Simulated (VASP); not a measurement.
# TlNi2S2 (I4/mmm) in VASP: single point with PBEsol+D3(BJ)

Aim: the single point of TlNi2S2 with PBEsol+D3(BJ).

All numbers are computed with VASP 6.6.1; they aren't measurements. Logs are shortened: lines on timing, memory, paths and dates and some standing lists are left out, and cuts for length are marked.

## 1. The cell of the first run

The structure is tetragonal, space group I4/mmm (No. 139). The conventional cell has a = 3.792 Å, b = 3.792 Å, c = 12.770 Å, α = 90.00°, β = 90.00°, γ = 90.00°. Within 4.4 Å of Tl (site symmetry 4/mmm) lie 10 S at 3.36 to 4.37 Å and 8 Ni at 3.71 Å and 4 Tl at 3.79 Å. Ni (site symmetry -4m2) has 4 S at 2.23 Å and 4 Ni at 2.68 Å within 2.9 Å. S (site symmetry 4mm) has 4 Ni at 2.23 Å within 2.9 Å.

## 2. Single point, PBEsol+D3(BJ)

Input file INCAR:

```
ALGO = Normal
EDIFF = 1E-6
ENCUT = 520
GGA = PS
ISIF = 2
ISMEAR = 0
IVDW = 12
LASPH = T
LCHARG = F
LREAL = F
LWAVE = F
NBANDS = 30
NELM = 100
PREC = Accurate
SIGMA = 0.1
```

Input file KPOINTS:

```
k-points
0
Gamma
  14 14 14
```

Input file POSCAR:

```
TlNi2S2
1.0
   -1.8960000000      1.8960000000      6.3850000000
    1.8960000000     -1.8960000000      6.3850000000
    1.8960000000      1.8960000000     -6.3850000000
Tl Ni S
1 2 2
Direct
    0.0000000000      0.0000000000      0.0000000000
    0.7500000000      0.2500000000      0.5000000000
    0.2500000000      0.7500000000      0.5000000000
    0.3419076525      0.3419076525      0.0000000000
    0.6580923475      0.6580923475      0.0000000000
```

Potentials or basis: VASP PAW PBE potentials, release 64 (Tl_d, Ni, S).

Command:

```sh
$ cat potpaw_PBE.64/Tl_d/POTCAR potpaw_PBE.64/Ni/POTCAR potpaw_PBE.64/S/POTCAR > POTCAR
$ mpirun -np 1 vasp_std > vasp.out
```

OUTCAR:

```text
EDIFF = 1E-6
   ENCUT = 520
   GGA = PS
   ISIF = 2
   ISMEAR = 0
   IVDW = 12
   LASPH = T
   LREAL = F
   NELM = 100
   PREC = Accurate
 IVDW          = 12

 ion  position               nearest neighbor table
   1  0.000  0.000  0.000-   5 3.36   5 3.36   5 3.36   4 3.36   5 3.36   4 3.36   4 3.36   4 3.36

   2  0.750  0.250  0.500-   4 2.23   5 2.23   4 2.23   5 2.23   3 2.68   3 2.68   3 2.68   3 2.68

   3  0.250  0.750  0.500-   4 2.23   5 2.23   4 2.23   5 2.23   2 2.68   2 2.68   2 2.68   2 2.68

   4  0.342  0.342  0.000-   2 2.23   3 2.23   3 2.23   2 2.23   1 3.36   1 3.36   1 3.36   1 3.36

   5  0.658  0.658  0.000-   3 2.23   2 2.23   2 2.23   3 2.23   1 3.36   1 3.36   1 3.36   1 3.36

  LATTYP: Found a body centered tetragonal cell.
 ALAT       =     3.7920000000
 C/A-ratio  =     3.3676160338

  Lattice vectors:

 A1 = (  -1.8960000000,   1.8960000000,   6.3850000000)
 A2 = (   1.8960000000,  -1.8960000000,   6.3850000000)
 A3 = (   1.8960000000,   1.8960000000,  -6.3850000000)

Analysis of symmetry for initial positions (statically):
=====================================================================
 Subroutine PRICEL returns:
 Original cell was already a primitive cell.

 Routine SETGRP: Setting up the symmetry group for a
 body centered tetragonal supercell.

 Subroutine GETGRP returns: Found 16 space group operations
 (whereof 16 operations were pure point group operations)
 out of a pool of 16 trial point group operations.

The static configuration has the point symmetry D_4h.

Analysis of symmetry for dynamics (positions and initial velocities):
=====================================================================
 Subroutine PRICEL returns:
 Original cell was already a primitive cell.

 Routine SETGRP: Setting up the symmetry group for a
 body centered tetragonal supercell.

 Subroutine GETGRP returns: Found 16 space group operations
 (whereof 16 operations were pure point group operations)
 out of a pool of 16 trial point group operations.

The dynamic configuration has the point symmetry D_4h.

 Subroutine INISYM returns: Found 16 space group operations
 (whereof 16 operations are pure point group operations),
 and found     1 'primitive' translations

----------------------------------------------------------------------------------------

                                     Primitive cell

  volume of cell :      91.8116

  direct lattice vectors                    reciprocal lattice vectors
    -1.896000000  1.896000000  6.385000000     0.000000000  0.263713080  0.078308536
     1.896000000 -1.896000000  6.385000000     0.263713080  0.000000000  0.078308536
     1.896000000  1.896000000 -6.385000000     0.263713080  0.263713080  0.000000000

  length of vectors
     6.925161153  6.925161153  6.925161153     0.275094194  0.275094194  0.372946615

  position of ions in fractional coordinates (direct lattice)
     0.000000000  0.000000000  0.000000000
     0.750000000  0.250000000  0.500000000
     0.250000000  0.750000000  0.500000000
     0.341907652  0.341907652  0.000000000
     0.658092348  0.658092348  0.000000000

  ion indices of the primitive-cell ions
   primitive index   ion index
                 1           1
                 2           2
                 3           3
                 4           4
                 5           5

----------------------------------------------------------------------------------------

 KPOINTS: k-points

Automatic generation of k-mesh.
 Grid dimensions read from file:
 generate k-points for:   14   14   14

 Generating k-lattice:

  Cartesian coordinates                     Fractional coordinates (reciprocal lattice)
     0.000000000  0.018836649  0.005593467     0.071428571  0.000000000  0.000000000
     0.018836649  0.000000000  0.005593467     0.000000000  0.071428571  0.000000000
     0.018836649  0.018836649  0.000000000     0.000000000  0.000000000  0.071428571

  Length of vectors
     0.019649585  0.019649585  0.026639044

  Shift w.r.t. Gamma in fractional coordinates (k-lattice)
     0.000000000  0.000000000  0.000000000

 Subroutine IBZKPT returns following result:
 ===========================================

 Found    244 irreducible k-points:

 Following reciprocal coordinates:
            Coordinates               Weight
  0.000000  0.000000  0.000000      1.000000
  0.071429  0.000000  0.000000      8.000000
  0.142857  0.000000  0.000000      8.000000
  0.214286 -0.000000  0.000000      8.000000
  0.285714  0.000000  0.000000      8.000000
  0.357143 -0.000000  0.000000      8.000000
[... 16 lines left out ...]
  0.214286  0.142857  0.000000     16.000000
  0.285714  0.142857  0.000000     16.000000
 [... further k-points ...]
   k-points           NKPTS =    244   k-points in BZ     NKDIM =    244   number of bands    NBANDS=     30
   number of dos      NEDOS =    301   number of ions     NIONS =      5
   total plane-waves  NPLWV = 157464
   dimension x,y,z NGX =    54 NGY =   54 NGZ =   54
   dimension x,y,z NGXF=   108 NGYF=  108 NGZF=  108
   ions per type =               1   2   2
   NGX,Y,Z   is equivalent  to a cutoff of  12.96, 12.96, 12.96 a.u.
   NGXF,Y,Z  is equivalent  to a cutoff of  25.93, 25.93, 25.93 a.u.
 SYSTEM =  unknown system
   PREC   = accura    normal or accurate (medium, high low for compatibility)
   ISTART =      0    job   : 0-new  1-cont  2-samecut
   ICHARG =      2    charge: 1-file 2-atom 10-const
   ISPIN  =      1    spin polarized calculation?
   LNONCOLLINEAR =      F non collinear calculations
   LSORBIT =      F    spin-orbit coupling
   LASPH  =      T    aspherical Exc in radial PAW
   ENCUT  =  520.0 eV  38.22 Ry    6.18 a.u.  12.88 12.88 12.88*2*pi/ulx,y,z
   NELM   =    100;   NELMIN=  2; NELMDL= -5     # of ELM steps
   EDIFF  = 0.1E-05   stopping-criterion for ELM
   LREAL  =      F    real-space projection
   EDIFFG = 0.1E-04   stopping-criterion for IOM
   NSW    =      0    number of steps for IOM
   IBRION =     -1    ionic relax: 0-MD 1-quasi-New 2-CG
   NFREE  =      0    steps in history (QN), initial steepest desc. (CG)
   ISIF   =      2    stress and relaxation
   ISYM   =      2    0-nonsym 1-usesym 2-fastsym
   POTIM  = 0.5000    time-step for ionic-motion
   TEBEG  =    0.0;   TEEND  =   0.0 temperature during run
   PSTRESS=    0.0 pullay stress
   NELECT =      45.0000    total number of electrons
   NUPDOWN=      -1.0000    fix difference up-down
   EMIN   =  10.00;   EMAX   =-10.00  energy-range for DOS
   EFERMI =   0.00;   METHOD = LEGACY
   ISMEAR =     0;   SIGMA  =   0.10  broadening in eV -4-tet -1-fermi 0-gaus
   EFERMI_NEDOS =   21; number of points for ismear=-14 and -15
   IALGO  =     38    algorithm
   IMIX   =      4    mixing-type and parameters
     AMIX     =   0.40;   BMIX     =  1.00
     AMIX_MAG =   1.60;   BMIX_MAG =  1.00
  volume/ion in A,a.u.               =      18.36       123.92
  Fermi-wavevector in a.u.,A,eV,Ry     =   1.290763  2.439188 22.668244  1.666069
  Thomas-Fermi vector in A             =   2.422574
   LORBIT       =      0    0 simple, 1 ext, 2 COOP (PROOUT), +10 PAW based schemes
   GGA     = PS    functional components
   LHFCALC =     F    Hartree Fock is set to
   AEXX    =    0.0000 exact exchange contribution
   IVDW    =    12    specifies the selected vdW correction
   LEPSILON=     F    determine dielectric tensor
   LRPA    =     F    only Hartree local field effects (RPA)
 non-spin polarized calculation
 Gauss-broadening in eV      SIGMA  =   0.10
  energy-cutoff  :      520.00
  volume of cell :       91.81
 maximum number of plane-waves:      2491
 NGX is ok and might be reduce to    54
   NGX = 25   NGY = 25   NGZ = 25

 number of electron      44.9999999 magnetization

 Free energy of the ion-electron system (eV)
  ---------------------------------------------------
  ext. energy  EPLUGINS =         0.00000000
  ---------------------------------------------------
  free energy    TOTEN  =       -25.50518274 eV

  energy without entropy =      -25.48389323  energy(sigma->0) =      -25.49453799

 E-fermi :   6.6100     XC(G=0): -10.7360

 val. band max:        6.6083970498   @ k =  -0.3571   0.5000   0.2857
 cond. band min:       6.6145491941   @ k =  -0.2857   0.4286   0.2143
 fundamental gap:      0.0061521443
 Fermi energy:         6.6099978830

 k-point     1 :       0.0000    0.0000    0.0000
  band No.  band energies     occupation
      1      -8.3310      2.00000
      2      -7.0134      2.00000
      3      -4.9131      2.00000
      4      -4.8047      2.00000
      5      -4.6968      2.00000
      6      -4.6968      2.00000
[... 22 lines left out ...]
     29      11.8585      0.00000
     30      11.8585      0.00000

 k-point     2 :       0.0714    0.0000    0.0000
  band No.  band energies     occupation
      1      -8.3006      2.00000
      2      -7.0150      2.00000
      3      -4.9056      2.00000
      4      -4.8001      2.00000
      5      -4.6968      2.00000
      6      -4.6959      2.00000
[... 22 lines left out ...]
     29      11.8375      0.00000
     30      12.3415      0.00000

 k-point     3 :       0.1429    0.0000    0.0000
  band No.  band energies     occupation
      1      -8.2118      2.00000
      2      -7.0210      2.00000
      3      -4.8872      2.00000
      4      -4.7849      2.00000
      5      -4.6968      2.00000
      6      -4.6935      2.00000
[... 22 lines left out ...]
     29      12.2172      0.00000
     30      12.5565      0.00000

 k-point     4 :       0.2143   -0.0000    0.0000
  band No.  band energies     occupation
      1      -8.0726      2.00000
      2      -7.0356      2.00000
      3      -4.8672      2.00000
      4      -4.7575      2.00000
      5      -4.6971      2.00000
      6      -4.6900      2.00000
[... 22 lines left out ...]
     29      12.4215      0.00000
     30      12.7932      0.00000

 k-point     5 :       0.2857    0.0000    0.0000
  band No.  band energies     occupation
      1      -7.8962      2.00000
      2      -7.0658      2.00000
      3      -4.8522      2.00000
      4      -4.7231      2.00000
      5      -4.6973      2.00000
      6      -4.6965      2.00000
[... 22 lines left out ...]
     29      12.4086      0.00000
     30      13.0677      0.00000
[... 526 lines left out ...]
     29      12.4120      0.00000
     30      12.4328      0.00000

 k-point    22 :       0.1429    0.1429    0.0000
  band No.  band energies     occupation
      1      -8.0909      2.00000
      2      -7.0275      2.00000
      3      -4.8531      2.00000
      4      -4.7738      2.00000
      5      -4.7164      2.00000
      6      -4.6821      2.00000
[... 22 lines left out ...]
     29      12.1037      0.00000
     30      12.9866      0.00000

 k-point    23 :       0.2143    0.1429    0.0000
  band No.  band energies     occupation
      1      -7.9564      2.00000
      2      -7.0320      2.00000
      3      -4.8258      2.00000
      4      -4.7546      2.00000
      5      -4.7239      2.00000
      6      -4.6924      2.00000
[... 22 lines left out ...]
     29      12.3711      0.00000
     30      13.1208      0.00000

 k-point    24 :       0.2857    0.1429    0.0000
  band No.  band energies     occupation
      1      -7.7885      2.00000
      2      -7.0480      2.00000
      3      -4.8080      2.00000
      4      -4.7324      2.00000
      5      -4.7222      2.00000
      6      -4.7043      2.00000
[... 22 lines left out ...]
     29      12.5302      0.00000
     30      13.2443      0.00000

 [... further k-points ...]

------------------------ aborting loop because EDIFF is reached ----------------------------------------

 Edisp (eV)   -1.59608

 E8    (eV) :    -1.0441

  FORCE on cell =-STRESS in cart. coord.  units (eV):
  Direction    XX          YY          ZZ          XY          YZ          ZX
  --------------------------------------------------------------------------------------
  -------------------------------------------------------------------------------------
  Total      -3.24303    -3.24303    -2.79544     0.00000     0.00000     0.00000
  in kB     -56.59317   -56.59317   -48.78233     0.00000     0.00000     0.00000
  external pressure =      -53.99 kB  Pullay stress =        0.00 kB

 VOLUME and BASIS-vectors are now :
 -----------------------------------------------------------------------------
  energy-cutoff  :      520.00
  volume of cell :       91.81
      direct lattice vectors                 reciprocal lattice vectors
    -1.896000000  1.896000000  6.385000000     0.000000000  0.263713080  0.078308536
     1.896000000 -1.896000000  6.385000000     0.263713080  0.000000000  0.078308536
     1.896000000  1.896000000 -6.385000000     0.263713080  0.263713080  0.000000000

 POSITION                                       TOTAL-FORCE (eV/Angst)
 -----------------------------------------------------------------------------------
      0.00000      0.00000      0.00000        -0.000000     -0.000000      0.000000
      0.00000      1.89600      3.19250        -0.000000     -0.000000      0.000000
      1.89600      0.00000      3.19250        -0.000000     -0.000000      0.000000
      0.00000      0.00000      4.36616         0.000000      0.000000      0.023383
      0.00000      0.00000      8.40384         0.000000      0.000000     -0.023383
 -----------------------------------------------------------------------------------
    total drift:                               -0.000000      0.000000      0.000000

  FREE ENERGIE OF THE ION-ELECTRON SYSTEM (eV)
  ---------------------------------------------------
  free  energy   TOTEN  =       -27.1012660074 eV

  energy  without entropy=      -27.0799764946  energy(sigma->0) =      -27.09062125
```

Run time: 17 min. Hardware: 1 thread of Intel Xeon 6975P-C (Granite Rapids), shared host; peak memory 0.84 GiB.

Results:

| Property | Result |
| --- | --- |
| Free energy | -27.1013 eV |
| Pressure | -5.4 GPa |
| Largest force | 0.023 eV/Å |
| Band gap on the k mesh | zero (an odd number of electrons rules out a gap without spin polarisation) |
| Dispersion energy per atom | -0.319 eV |

Forces on the atoms (eV/Å):
```
Tl   0.000  0.000  0.000
Ni   0.000  0.000  0.000
Ni   0.000  0.000  0.000
S    0.000  0.000  0.023
S    0.000  0.000 -0.023
```

Stress tensor (GPa, compression positive):
```
-5.66  0.00  0.00
 0.00 -5.66  0.00
 0.00  0.00 -4.88
```

Caveat: the cell stands under tension; the PAW data sets were made with another functional, which shifts forces and pressure a little; spin-orbit coupling is left out, which moves the levels of the heavy elements; the run has no spin polarisation.
